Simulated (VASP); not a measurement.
# CaH12Cl2O6 (Antarcticite) (P321) in VASP: electric field gradients with PBE

Aim: the electric field gradients of CaH12Cl2O6 (Antarcticite) with PBE.

Everything below comes from runs of VASP 6.6.1. Logs are shortened: lines on timing, memory, paths and dates and some standing lists are left out, and cuts for length are marked.

## (1) The structure

Symmetry: P321, No. 150, trigonal system. Conventional cell: a = 7.876 Å, b = 7.876 Å, c = 3.954 Å, α = 90.00°, β = 90.00°, γ = 120.00°. Ca (site symmetry 32) has 9 O at 2.45 to 2.59 Å as nearest neighbours. H (site symmetry 1) has 1 O at 0.98 Å as nearest neighbours. Around H (site symmetry 1) lie 1 O at 0.98 Å. Cl (site symmetry 3) is surrounded by 6 H at 2.25 to 2.27 Å. Around O (site symmetry 2) lie 2 H at 0.98 Å. O (site symmetry 2) has 2 H at 0.98 Å as nearest neighbours.

## (2) Electric field gradients, PBE

The input, INCAR:

```
  PREC = Accurate
  ENCUT = 520
  EDIFF = 1E-8
  ISMEAR = -1
  SIGMA = 0.02
  LREAL = Auto
  LASPH = T
  NELM = 100
  ALGO = Fast
  ISIF = 2
  LWAVE = F
  LCHARG = F
  GGA = PE
  LEFG = T
  NBANDS = 52
```

The input, KPOINTS:

```
Automatic mesh
0
Gamma
  3 3 5
```

The input, POSCAR:

```
CaH12Cl2O6
1.0
    7.8760000000      0.0000000000      0.0000000000
   -3.9380000000      6.8208160802      0.0000000000
    0.0000000000      0.0000000000      3.9540000000
Ca H Cl O
1 12 2 6
Direct
    0.0000000000      0.0000000000      0.0000000000
    0.7743000000      0.1173000000      0.5078000000
    0.8827000000      0.6570000000      0.5078000000
    0.3430000000      0.2257000000      0.5078000000
    0.1173000000      0.7743000000      0.4922000000
    0.6570000000      0.8827000000      0.4922000000
    0.2257000000      0.3430000000      0.4922000000
    0.4368000000      0.1076000000      0.0807000000
    0.8924000000      0.3292000000      0.0807000000
    0.6708000000      0.5632000000      0.0807000000
    0.1076000000      0.4368000000      0.9193000000
    0.3292000000      0.8924000000      0.9193000000
    0.5632000000      0.6708000000      0.9193000000
    0.6666666667      0.3333333333      0.4251000000
    0.3333333333      0.6666666667      0.5749000000
    0.7875000000      0.0000000000      0.5000000000
    0.0000000000      0.7875000000      0.5000000000
    0.2125000000      0.2125000000      0.5000000000
    0.3112000000      0.0000000000      0.0000000000
    0.0000000000      0.3112000000      0.0000000000
    0.6888000000      0.6888000000      0.0000000000
```

Potentials or basis: VASP PAW PBE potentials, release 64 (Ca_sv, H, Cl, O).

The run is started by

```
$ cat potpaw_PBE.64/Ca_sv/POTCAR potpaw_PBE.64/H/POTCAR potpaw_PBE.64/Cl/POTCAR potpaw_PBE.64/O/POTCAR > POTCAR
$ mpirun -np 1 vasp_std > vasp.out
```

OUTCAR:

```text
PREC = Accurate
   ENCUT = 520
   EDIFF = 1E-8
   ISMEAR = -1
   LREAL = Auto
   LASPH = T
   NELM = 100
   ISIF = 2
   GGA = PE

 ion  position               nearest neighbor table
   1  0.000  0.000  0.000-  20 2.45  21 2.45  19 2.45
   2  0.774  0.117  0.508-  16 0.98
   3  0.883  0.657  0.508-  17 0.98
   4  0.343  0.226  0.508-  18 0.98
   5  0.117  0.774  0.492-  17 0.98
   6  0.657  0.883  0.492-  16 0.98
   7  0.226  0.343  0.492-  18 0.98
   8  0.437  0.108  0.081-  19 0.98
   9  0.892  0.329  0.081-  20 0.98
  10  0.671  0.563  0.081-  21 0.98
  11  0.108  0.437  0.919-  20 0.98
  12  0.329  0.892  0.919-  19 0.98
  13  0.563  0.671  0.919-  21 0.98
  14  0.667  0.333  0.425-
  15  0.333  0.667  0.575-
  16  0.788  0.000  0.500-   2 0.98   6 0.98
  17  0.000  0.788  0.500-   3 0.98   5 0.98
  18  0.212  0.212  0.500-   7 0.98   4 0.98
  19  0.311  0.000  0.000-  12 0.98   8 0.98   1 2.45
  20  0.000  0.311  0.000-  11 0.98   9 0.98   1 2.45
  21  0.689  0.689  0.000-  10 0.98  13 0.98   1 2.45

  LATTYP: Found a hexagonal cell.
 ALAT       =     7.8760000000
 C/A-ratio  =     0.5020314881

  Lattice vectors:

 A1 = (   7.8760000000,   0.0000000000,   0.0000000000)
 A2 = (  -3.9380000000,   6.8208160802,   0.0000000000)
 A3 = (   0.0000000000,   0.0000000000,   3.9540000000)

Analysis of symmetry for initial positions (statically):
=====================================================================
 Subroutine PRICEL returns:
 Original cell was already a primitive cell.

 Routine SETGRP: Setting up the symmetry group for a
 hexagonal supercell.

 Subroutine GETGRP returns: Found  6 space group operations
 (whereof  6 operations were pure point group operations)
 out of a pool of 24 trial point group operations.

The static configuration has the point symmetry D_3 .

Analysis of symmetry for dynamics (positions and initial velocities):
=====================================================================
 Subroutine PRICEL returns:
 Original cell was already a primitive cell.

 Routine SETGRP: Setting up the symmetry group for a
 hexagonal supercell.

 Subroutine GETGRP returns: Found  6 space group operations
 (whereof  6 operations were pure point group operations)
 out of a pool of 24 trial point group operations.

The dynamic configuration has the point symmetry D_3 .

 Subroutine INISYM returns: Found  6 space group operations
 (whereof  6 operations are pure point group operations),
 and found     1 'primitive' translations

----------------------------------------------------------------------------------------

                                     Primitive cell

  volume of cell :     212.4118

  direct lattice vectors                    reciprocal lattice vectors
     7.876000000  0.000000000  0.000000000     0.126968004  0.073305011  0.000000000
    -3.938000000  6.820816080  0.000000000     0.000000000  0.146610023  0.000000000
     0.000000000  0.000000000  3.954000000     0.000000000  0.000000000  0.252908447

  length of vectors
     7.876000000  7.876000000  3.954000000     0.146610023  0.146610023  0.252908447

  position of ions in fractional coordinates (direct lattice)
     0.000000000  0.000000000  0.000000000
     0.774300000  0.117300000  0.507800000
     0.882700000  0.657000000  0.507800000
     0.343000000  0.225700000  0.507800000
     0.117300000  0.774300000  0.492200000
     0.657000000  0.882700000  0.492200000
[... 13 lines left out ...]
     0.000000000  0.311200000  0.000000000
     0.688800000  0.688800000  0.000000000

  ion indices of the primitive-cell ions
   primitive index   ion index
                 1           1
                 2           2
                 3           3
                 4           4
                 5           5
[... 76 lines left out ...]
   EDIFFG = 0.1E-06   stopping-criterion for IOM
   NSW    =      0    number of steps for IOM
   IBRION =     -1    ionic relax: 0-MD 1-quasi-New 2-CG
   NFREE  =      0    steps in history (QN), initial steepest desc. (CG)
   ISIF   =      2    stress and relaxation
   ISYM   =      2    0-nonsym 1-usesym 2-fastsym
   POTIM  = 0.5000    time-step for ionic-motion
   TEBEG  =    0.0;   TEEND  =   0.0 temperature during run
   PSTRESS=    0.0 pullay stress
   NELECT =      72.0000    total number of electrons
   NUPDOWN=      -1.0000    fix difference up-down
   EMIN   =  10.00;   EMAX   =-10.00  energy-range for DOS
   EFERMI =   0.00;   METHOD = LEGACY
   ISMEAR =    -1;   SIGMA  =   0.02  broadening in eV -4-tet -1-fermi 0-gaus
   EFERMI_NEDOS =   21; number of points for ismear=-14 and -15
   IALGO  =     68    algorithm
   IMIX   =      4    mixing-type and parameters
     AMIX     =   0.40;   BMIX     =  1.00
     AMIX_MAG =   1.60;   BMIX_MAG =  1.00
  volume/ion in A,a.u.               =      10.11        68.26
  Fermi-wavevector in a.u.,A,eV,Ry     =   1.141457  2.157040 17.727348  1.302923
  Thomas-Fermi vector in A             =   2.278157
   LORBIT       =      0    0 simple, 1 ext, 2 COOP (PROOUT), +10 PAW based schemes
   GGA     = PE    functional components
   LHFCALC =     F    Hartree Fock is set to
   AEXX    =    0.0000 exact exchange contribution
   IVDW    =     0    specifies the selected vdW correction
   LEPSILON=     F    determine dielectric tensor
   LRPA    =     F    only Hartree local field effects (RPA)
 non-spin polarized calculation
 RMM-DIIS sequential band-by-band and
  energy-cutoff  :      520.00
  volume of cell :      212.41
 maximum number of plane-waves:      5817
 NGX is ok and might be reduce to    60
   NGX = 29   NGY = 29   NGZ = 15

 number of electron      72.0000002 magnetization

 Free energy of the ion-electron system (eV)
  ---------------------------------------------------
  ext. energy  EPLUGINS =         0.00000000
  ---------------------------------------------------
  free energy    TOTEN  =      -101.63928577 eV

  energy without entropy =     -101.63928577  energy(sigma->0) =     -101.63928577

 E-fermi :  -0.7785     XC(G=0):  -8.2374

 val. band max:       -1.2875193550   @ k =   0.0000   0.0000   0.0000
 cond. band min:       3.6191525449   @ k =   0.0000   0.0000   0.0000
 fundamental gap:      4.9066718999
 Fermi energy:        -0.7784967788

 k-point     1 :       0.0000    0.0000    0.0000
  band No.  band energies     occupation
      1     -39.1045      2.00000
      2     -20.8066      2.00000
      3     -20.8066      2.00000
      4     -20.6636      2.00000
      5     -20.1637      2.00000
      6     -20.1637      2.00000
[... 550 lines left out ...]
     47       7.7288      0.00000
     48       8.5002      0.00000
 [bands above 48 left out]

------------------------ aborting loop because EDIFF is reached ----------------------------------------

  FORCE on cell =-STRESS in cart. coord.  units (eV):
  Direction    XX          YY          ZZ          XY          YZ          ZX
  --------------------------------------------------------------------------------------
  -------------------------------------------------------------------------------------
  Total        1.6944956      1.6944956      0.6404290      0.0000000      0.0000000      0.0000000
  in kB       12.7812202     12.7812202      4.8306201      0.0000000      0.0000000      0.0000000
  external PRESSURE =      10.1310202 kB  Pullay stress =       0.0000000 kB

 VOLUME and BASIS-vectors are now :
 -----------------------------------------------------------------------------
  energy-cutoff  :      520.00
  volume of cell :      212.41
      direct lattice vectors                 reciprocal lattice vectors
     7.876000000  0.000000000  0.000000000     0.126968004  0.073305011  0.000000000
    -3.938000000  6.820816080  0.000000000     0.000000000  0.146610023  0.000000000
     0.000000000  0.000000000  3.954000000     0.000000000  0.000000000  0.252908447

 POSITION                                       TOTAL-FORCE (eV/Angst)
 -----------------------------------------------------------------------------------
      0.00000      0.00000      0.00000        -0.000000      0.000000     -0.000000
      5.63646      0.80008      2.00784        -0.405261     -0.029941      0.063217
      4.36488      4.48128      2.00784         0.228560     -0.335996      0.063217
      1.81266      1.53946      2.00784         0.176701      0.365936      0.063217
     -2.12534      5.28136      1.94616         0.176701     -0.365936     -0.063217
      1.69846      6.02073      1.94616        -0.405261      0.029941     -0.063217
[... 13 lines left out ...]
     -1.22551      2.12264      0.00000         0.221782     -0.384137     -0.000000
      2.71249      4.69818      0.00000         0.221782      0.384137     -0.000000
 -----------------------------------------------------------------------------------
    total drift:                                0.000000      0.000000     -0.000000

  FREE ENERGIE OF THE ION-ELECTRON SYSTEM (eV)
  ---------------------------------------------------
  free  energy   TOTEN  =      -101.6392857708 eV

  energy  without entropy=     -101.6392857708  energy(sigma->0) =     -101.63928577

 Electric field gradients (V/A^2)
---------------------------------------------------------------------
 ion       V_xx      V_yy      V_zz      V_xy      V_xz      V_yz
---------------------------------------------------------------------
   1      -0.466    -0.467     0.933    -0.001    -0.000     0.000
   2       0.244    19.826   -20.070   -24.841    -1.192     1.361
   3      -6.586    26.656   -20.070    20.901    -0.583    -1.713
   4      36.444   -16.373   -20.071     3.946     1.775     0.351
   5      36.444   -16.373   -20.070    -3.941    -1.775     0.351
   6       0.245    19.825   -20.070    24.844     1.192     1.362
[... 13 lines left out ...]
  20      71.446    33.699  -105.145    32.688   -87.143   -50.312
  21      71.446    33.699  -105.144   -32.690    87.143   -50.312
---------------------------------------------------------------------

 Electric field gradients after diagonalization (V/A^2)
 (convention: |V_zz| > |V_xx| > |V_yy|)
----------------------------------------------------------------------
 ion       V_xx      V_yy      V_zz     asymmetry (V_yy - V_xx)/ V_zz
----------------------------------------------------------------------
   1      -0.468    -0.465     0.933       0.003
   2     -20.141   -16.652    36.793       0.095
   3     -20.140   -16.655    36.795       0.095
   4     -20.141   -16.653    36.794       0.095
   5     -20.141   -16.652    36.793       0.095
   6     -20.140   -16.655    36.795       0.095
[... 13 lines left out ...]
  20     132.859    14.828  -147.687       0.799
  21     132.861    14.825  -147.686       0.799
----------------------------------------------------------------------

           NMR quadrupolar parameters

 Cq : quadrupolar parameter    Cq=e*Q*V_zz/h
 eta: asymmetry parameters     (V_yy - V_xx)/ V_zz
 Q  : nuclear electric quadrupole moment in mb (millibarn)
----------------------------------------------------------------------
 ion       Cq(MHz)       eta       Q (mb)
----------------------------------------------------------------------
   1       0.002       0.003       1.000
   2       0.089       0.095       1.000
   3       0.089       0.095       1.000
   4       0.089       0.095       1.000
   5       0.089       0.095       1.000
   6       0.089       0.095       1.000
[... 13 lines left out ...]
  20      -0.357       0.799       1.000
  21      -0.357       0.799       1.000
----------------------------------------------------------------------
```

Wall time 4.4 min (1 thread of Intel Xeon 6975P-C (Granite Rapids), shared host); peak memory 0.38 GiB.

What came out:

```yaml
Free_energy: -101.6393 eV
Pressure: 1.0 GPa
Largest_force: 0.667 eV/Å
Band_gap_on_the_k_mesh: 4.91 eV, direct
```

Forces on the atoms (eV/Å):
```
Ca   0.000  0.000  0.000
H   -0.405 -0.030  0.063
H    0.229 -0.336  0.063
H    0.177  0.366  0.063
H    0.177 -0.366 -0.063
H   -0.405  0.030 -0.063
H    0.229  0.336 -0.063
H    0.280 -0.020  0.068
H   -0.122  0.252  0.068
H   -0.157 -0.232  0.068
H   -0.157  0.232 -0.068
H    0.280  0.020 -0.068
H   -0.122 -0.252 -0.068
Cl   0.000  0.000 -0.172
Cl   0.000  0.000  0.172
O    0.667  0.000  0.000
O   -0.333  0.578  0.000
O   -0.333 -0.578  0.000
O   -0.444  0.000  0.000
O    0.222 -0.384  0.000
O    0.222  0.384  0.000
```

Electric field gradients, principal values (V/Å²):
```tsv
atom	Vxx	Vyy	Vzz
1 Ca	-0.465	-0.468	0.933
2 H	-16.652	-20.141	36.793
3 H	-16.655	-20.140	36.795
4 H	-16.653	-20.141	36.794
5 H	-16.652	-20.141	36.793
6 H	-16.655	-20.140	36.795
7 H	-16.653	-20.141	36.794
8 H	-15.956	-21.099	37.055
9 H	-15.956	-21.100	37.057
10 H	-15.956	-21.100	37.056
11 H	-15.956	-21.099	37.055
12 H	-15.956	-21.100	37.057
13 H	-15.956	-21.100	37.056
14 Cl	10.141	10.142	-20.283
15 Cl	10.141	10.142	-20.283
16 O	1.717	125.335	-127.052
17 O	1.717	125.335	-127.052
18 O	1.715	125.336	-127.051
19 O	14.828	132.859	-147.687
20 O	14.828	132.859	-147.687
21 O	14.825	132.861	-147.686
```

PBE gaps usually lie below the measured ones, often by a third to a half.
